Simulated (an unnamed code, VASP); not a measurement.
# Al2ZnSe4 in two plane-wave programs, part 2 of 2

One calculation is typed for both programs; each brings its own data sets. How far apart do they land? The cell is taken from a series of runs on this material, whose earlier steps may have relaxed, scaled, displaced or heated it; both programs get it as it stands.

VASP 6.6.1 and the unnamed code.

So far: Starting point; the unnamed code: relaxation of cell and atoms, PBEsol.

## Step 3: VASP: relaxation of cell and atoms, PBEsol

Level of this step: PBEsol; plane waves and PAW (Al, Zn, Se) (VASP).

The same cell, functional, mesh and smearing now go to VASP, with its own data sets.

Lines of VASP's logs that name or quote its potential files are left out.

INCAR reads:

```
SYSTEM = Al2ZnSe4
PREC = Accurate
ENCUT = 500
EDIFF = 1E-07
NELM = 120
ISMEAR = 0
SIGMA = 0.02
LREAL = .FALSE.
ALGO = Normal
GGA = PS
NBANDS = 28
LORBIT = 11
LWAVE = .FALSE.
LCHARG = .FALSE.
ISIF = 3
IBRION = 2
NSW = 80
EDIFFG = -0.005
LASPH = .TRUE.
GGA_COMPAT = .FALSE.
NELMIN = 4
EFERMI = MIDGAP
KPAR = 2
```

POSCAR reads:

```
Al2ZnSe4
1.0
   -2.7515000000      2.7515000000      5.4500000000
    2.7515000000     -2.7515000000      5.4500000000
    2.7515000000      2.7515000000     -5.4500000000
Al Zn Se
2 1 4
Direct
    0.7500000000      0.2500000000      0.5000000000
    0.5000000000      0.5000000000      0.0000000000
    0.0000000000      0.0000000000      0.0000000000
    0.3800000000      0.3900000000      0.5100000000
    0.6100000000      0.1200000000      0.9900000000
    0.8800000000      0.8700000000      0.4900000000
    0.1300000000      0.6200000000      0.0100000000
```

KPOINTS reads:

```
Automatic mesh
0
Gamma
6 6 6
0 0 0
```

PAW data sets: Al, Zn and Se (PBE family, release 64).

Run with:

```sh
$ mpirun -np 2 vasp_std
```

Numbers of over 12 decimals in the logs are rounded to 6 here.

The program printed:

```text
[banner, memory and clock lines left out]
running    2 mpi-ranks, on    1 nodes
 distrk:  each k-point on    1 cores,    2 groups
 distr:  one band on    1 cores,    1 groups

 POSCAR found type information on POSCAR AlZnSe
 POSCAR found :  3 types and       7 ions
|                                                                             |
|               ----> ADVICE to this user running VASP <----                  |
|                                                                             |
|     You enforced a specific xc type in the INCAR file but a different       |
|     [... a line on the potential file left out ...]
|     I HOPE YOU KNOW WHAT YOU ARE DOING!                                     |
|                                                                             |

 LDA part: xc-table for (Slater+PW92), standard interpolation
 POSCAR, INCAR and KPOINTS ok, starting setup
 FFT: planning ... GRIDC
 FFT: planning ... GRID_SOFT
 FFT: planning ... GRID
 WAVECAR not read
 entering main loop
       N       E                     dE             d eps       ncg     rms          rms(c)
DAV:   1     0.247535169382E+03    0.24754E+03   -0.17269E+04  2016   0.134E+03
DAV:   2    -0.605048147765E+01   -0.25359E+03   -0.24381E+03  2336   0.272E+02
DAV:   3    -0.311339512690E+02   -0.25083E+02   -0.24915E+02  2472   0.890E+01
DAV:   4    -0.316676860383E+02   -0.53373E+00   -0.53285E+00  2600   0.141E+01
DAV:   5    -0.316738946019E+02   -0.62086E-02   -0.62072E-02  2564   0.154E+00    0.807E+00
DAV:   6    -0.307499752478E+02    0.92392E+00   -0.19551E+00  2724   0.432E+01    0.577E+00
DAV:   7    -0.306841705698E+02    0.65805E-01   -0.16047E+00  2268   0.633E+00    0.224E+00
DAV:   8    -0.306761647048E+02    0.80059E-02   -0.34074E-02  2312   0.157E+00    0.904E-01
DAV:   9    -0.306755454086E+02    0.61930E-03   -0.95222E-03  2808   0.112E+00    0.150E-01
DAV:  10    -0.306755801279E+02   -0.34719E-04   -0.84660E-04  2516   0.415E-01    0.701E-02
DAV:  11    -0.306756789480E+02   -0.98820E-04   -0.23017E-04  2304   0.111E-01    0.286E-02
DAV:  12    -0.306756896885E+02   -0.10741E-04   -0.23452E-05  2644   0.399E-02    0.159E-02
DAV:  13    -0.306756908841E+02   -0.11956E-05   -0.95338E-06  2460   0.547E-02    0.366E-03
DAV:  14    -0.306756911515E+02   -0.26745E-06   -0.11811E-06  2376   0.163E-02    0.122E-03
DAV:  15    -0.306756912352E+02   -0.83677E-07   -0.19492E-07  1940   0.333E-03
   1 F= -.30675691E+02 E0= -.30675691E+02  d E =-.306757E+02
[... from here on, the cycles between the ionic steps are left out ...]
   2 F= -.30705069E+02 E0= -.30705069E+02  d E =-.293773E-01
   3 F= -.30709655E+02 E0= -.30709655E+02  d E =-.339637E-01
   4 F= -.30717272E+02 E0= -.30717272E+02  d E =-.761667E-02
   5 F= -.30731029E+02 E0= -.30731029E+02  d E =-.213744E-01
   6 F= -.30732594E+02 E0= -.30732594E+02  d E =-.229390E-01
   7 F= -.30734385E+02 E0= -.30734385E+02  d E =-.179153E-02
   8 F= -.30734516E+02 E0= -.30734516E+02  d E =-.192225E-02
   9 F= -.30734599E+02 E0= -.30734599E+02  d E =-.831275E-04
  10 F= -.30734600E+02 E0= -.30734600E+02  d E =-.833654E-04
  11 F= -.30734667E+02 E0= -.30734667E+02  d E =-.678873E-04
 trial-energy change:   -0.000068  1 .order   -0.000069   -0.000089   -0.000049
 step:   2.1062(harm=  2.1062)  dis= 0.00092  next Energy=   -30.734698 (dE=-0.987E-04)
 bond charge predicted
       N       E                     dE             d eps       ncg     rms          rms(c)
DAV:   1    -0.307348913546E+02   -0.22394E-03   -0.10438E-02  2080   0.654E-01    0.104E-01
DAV:   2    -0.307347555738E+02    0.13578E-03   -0.60905E-04  2516   0.368E-01    0.546E-02
DAV:   3    -0.307347009722E+02    0.54602E-04   -0.62017E-05  2604   0.739E-02    0.225E-02
DAV:   4    -0.307346924997E+02    0.84725E-05   -0.17258E-05  2532   0.300E-02    0.613E-03
DAV:   5    -0.307346924955E+02    0.41682E-08   -0.35000E-06  2412   0.162E-02    0.236E-03
DAV:   6    -0.307346925383E+02   -0.42801E-07   -0.37601E-07  1900   0.690E-03
  12 F= -.30734693E+02 E0= -.30734693E+02  d E =-.929800E-04
 curvature:  -2.06 expect dE=-0.220E-05 dE for cont linesearch -0.115E-06
 trial: gam= 0.06146 g(F)=  0.671E-06 g(S)=  0.397E-06 ort =-0.320E-05 (trialstep = 0.118E+01)
 search vector abs. value=  0.137E-05
 reached required accuracy - stopping structural energy minimisation
```

From OUTCAR (step 3):

```text
ion  position               nearest neighbor table
   1  0.750  0.250  0.500-   4 2.38   5 2.38   7 2.38   6 2.38
   2  0.500  0.500  0.000-   7 2.38   6 2.38   4 2.38   5 2.38
   3  0.000  0.000  0.000-   6 2.44   7 2.44   4 2.44   5 2.44
   4  0.380  0.390  0.510-   2 2.38   1 2.38   3 2.44
   5  0.610  0.120  0.990-   2 2.38   1 2.38   3 2.44
   6  0.880  0.870  0.490-   2 2.38   1 2.38   3 2.44
   7  0.130  0.620  0.010-   2 2.38   1 2.38   3 2.44

  LATTYP: Found a body centered tetragonal cell.
 ALAT       =     5.5030000000
 C/A-ratio  =     1.9807377794

 Subroutine GETGRP returns: Found  4 space group operations
 (whereof  4 operations were pure point group operations)

The static configuration has the point symmetry S_4 .

 Found     36 irreducible k-points:

   k-points           NKPTS =     36   k-points in BZ     NKDIM =     36   number of bands    NBANDS=     28

   dimension x,y,z NGX =    50 NGY =   50 NGZ =   50
   dimension x,y,z NGXF=   100 NGYF=  100 NGZF=  100

   ENCUT  =  500.0 eV  36.75 Ry    6.06 a.u.  12.21 12.21 12.21*2*pi/ulx,y,z

   NELECT =      42.0000    total number of electrons

 k-points in reciprocal lattice and weights: Automatic mesh
   0.00000000  0.00000000  0.00000000       0.005
   0.16666667 -0.00000000  0.00000000       0.037
   0.33333333 -0.00000000  0.00000000       0.037
   0.50000000  0.00000000  0.00000000       0.019
   0.16666667  0.16666667  0.00000000       0.037
   0.33333333  0.16666667  0.00000000       0.037
  -0.33333333 -0.16666667  0.50000000       0.037
   0.50000000  0.16666667  0.00000000       0.037
   0.50000000 -0.16666667 -0.33333333       0.037
[...]
-0.33333333 -0.33333333  0.33333333       0.009
   0.50000000  0.50000000  0.50000000       0.005

 average (electrostatic) potential at core
       1 -77.3021       2 -77.3246       3 -35.8299       4 -54.6447       5 -54.6447
       6 -54.6447       7 -54.6447

 E-fermi :   3.4759

 k-point     1 :       0.0000    0.0000    0.0000
  band No.  band energies     occupation
    ...
     17       0.6270      2.00000
     18       0.6270      2.00000
     19       2.3169      2.00000
     20       2.3811      2.00000
     21       2.3811      2.00000
     22       4.5706      0.00000
     23       5.0234      0.00000
     24       5.9066      0.00000
     25       7.4499      0.00000
     26       7.4499      0.00000
    ...

 k-point     2 :       0.1667   -0.0000    0.0000
  band No.  band energies     occupation
    ...
     17       0.6011      2.00000
     18       0.7353      2.00000
     19       1.6164      2.00000
     20       2.1779      2.00000
     21       2.2978      2.00000
     22       5.2700      0.00000
     23       5.5199      0.00000
     24       6.2812      0.00000
     25       6.7842      0.00000
     26       7.2013      0.00000
    ...

 k-point     3 :       0.3333   -0.0000    0.0000
  band No.  band energies     occupation
    ...
     17       0.5450      2.00000
     18       0.8373      2.00000
     19       1.1831      2.00000
     20       1.7443      2.00000
     21       2.1540      2.00000
     22       6.0434      0.00000
     23       6.3295      0.00000
     24       6.6020      0.00000
     25       6.9013      0.00000
     26       7.2164      0.00000
    ...

  Total       -0.0028483     -0.0028483     -0.0064329      0.0000013     -0.0000000      0.0000000
  in kB       -0.0276307     -0.0276307     -0.0624034      0.0000122     -0.0000000      0.0000000
  external PRESSURE =      -0.0392216 kB  Pullay stress =       0.0000000 kB

  energy-cutoff  :      500.00
  volume of cell :      165.16
      direct lattice vectors                 reciprocal lattice vectors
    -2.760438958  2.760439681  5.418671739     0.000000024  0.181130589  0.092273536
     2.760438958 -2.760439681  5.418671739     0.181130589 -0.000000024  0.092273536
     2.760439681  2.760438958 -5.418671739     0.181130613  0.181130565  0.000000000

 POSITION                                       TOTAL-FORCE (eV/Angst)
 -----------------------------------------------------------------------------------
      0.00000      2.76044      2.70934        -0.000000      0.000000     -0.000000
      0.00000      0.00000      5.41867        -0.000000     -0.000000     -0.000000
      0.00000      0.00000      0.00000        -0.000000     -0.000000     -0.000000
      1.47111      1.33309      1.44825        -0.001324     -0.000993     -0.000861
      1.33309      4.04977     -1.44825        -0.000993      0.001324      0.000861
      1.28933      1.42735      6.86692         0.001324      0.000993     -0.000861
      1.42735     -1.28933      3.97043         0.000993     -0.001324      0.000861
 -----------------------------------------------------------------------------------
    total drift:                               -0.000002     -0.000002     -0.000002

  FREE ENERGIE OF THE ION-ELECTRON SYSTEM (eV)
  ---------------------------------------------------
  free  energy   TOTEN  =       -30.7346925383 eV

  energy  without entropy=      -30.7346925383  energy(sigma->0) =      -30.73469254

 reached required accuracy - stopping structural energy minimisation

 total charge
# of ion       s       p       d       tot
------------------------------------------
    1        0.388   0.354   0.000   0.742
    2        0.388   0.353   0.000   0.741
    3        0.535   0.450   9.782  10.767
    4        1.454   2.421   0.029   3.904
    5        1.454   2.421   0.029   3.904
    6        1.454   2.421   0.029   3.904
    7        1.454   2.421   0.029   3.904
--------------------------------------------------
tot          7.125  10.842   9.898  27.866

[... 3 further parts left out ...]
```

CONTCAR:

```
Al2ZnSe4
   1.00000000000000
    -2.7604389575987471    2.7604396809772669    5.4186717389421828
     2.7604389575987471   -2.7604396809772669    5.4186717389421828
     2.7604396809772669    2.7604389575987471   -5.4186717389421828
  Al              Zn              Se
     2     1     4
Direct
     0.7500000000000000    0.2500000000000000    0.5000000000000000
     0.5000000000000000    0.5000000000000000    0.0000000000000000
     0.0000000000000000    0.0000000000000000    0.0000000000000000
     0.3750973281355445    0.4000970282452309    0.5079249306543170
     0.5999029717547693    0.1078279024090862    0.9750002998903137
     0.8921720975909138    0.8671723974812203    0.4920750693456830
     0.1328276025187796    0.6249026718644555    0.0249997001096863
```

## Step 4: Side by side

Known differences besides the potentials themselves: the data sets hold 82 valence electrons in the unnamed code (on its default PAW (the set named soft_2) files) and 42 in VASP; the cutoff is 420 eV in the unnamed code and 500 eV in VASP; the unnamed code makes its cores anew for this functional, VASP keeps those of its PBE data sets; the unnamed code adds a Pulay correction to the stress that steers its cell, VASP none. Total energies have different zeros and are not compared.

The two programs side by side:

| quantity | unnamed code | VASP | difference |
| --- | --- | --- | --- |
| volume (Å³) | 164.75 | 165.16 | -0.25 % |
| edge a after relaxation, in the typed setting (Å) | 6.674 | 6.678 | -0.07 % |

## Step 5: Summary of results

```json
{"difference in volume (relaxation of cell and atoms, PBEsol)": "-0.25 %"}
```

**Reading.** The difference in volume is -0.25 % (relaxation of cell and atoms, PBEsol), within the 1.2 % picked in this series as the mark of a large difference, as far as the stopping tolerances let one tell. The data sets hold unlike numbers of valence electrons (82 in the unnamed code and 42 in VASP), so part of the differences may come from the potentials. 2 further pairs of this series are not shown here. Such differences can come from data sets, numerical settings and the points named under the comparisons, not from the functional's error against experiment.

[Lines on the potential files, build, host, timing and source positions are cut from VASP's logs without a mark.]

[Logs are printed without paths, hosts, clocks, repeated set-up lines and the standing remarks that a program may print on its own settings, such as how far it seeks lower states.]

[Hosts, paths, dates, database ids (printed as entryN), source tags and the programs' standing remarks are cut or masked in the printed files.]

[VASP runs that did not converge can be left out without a line of their own.]
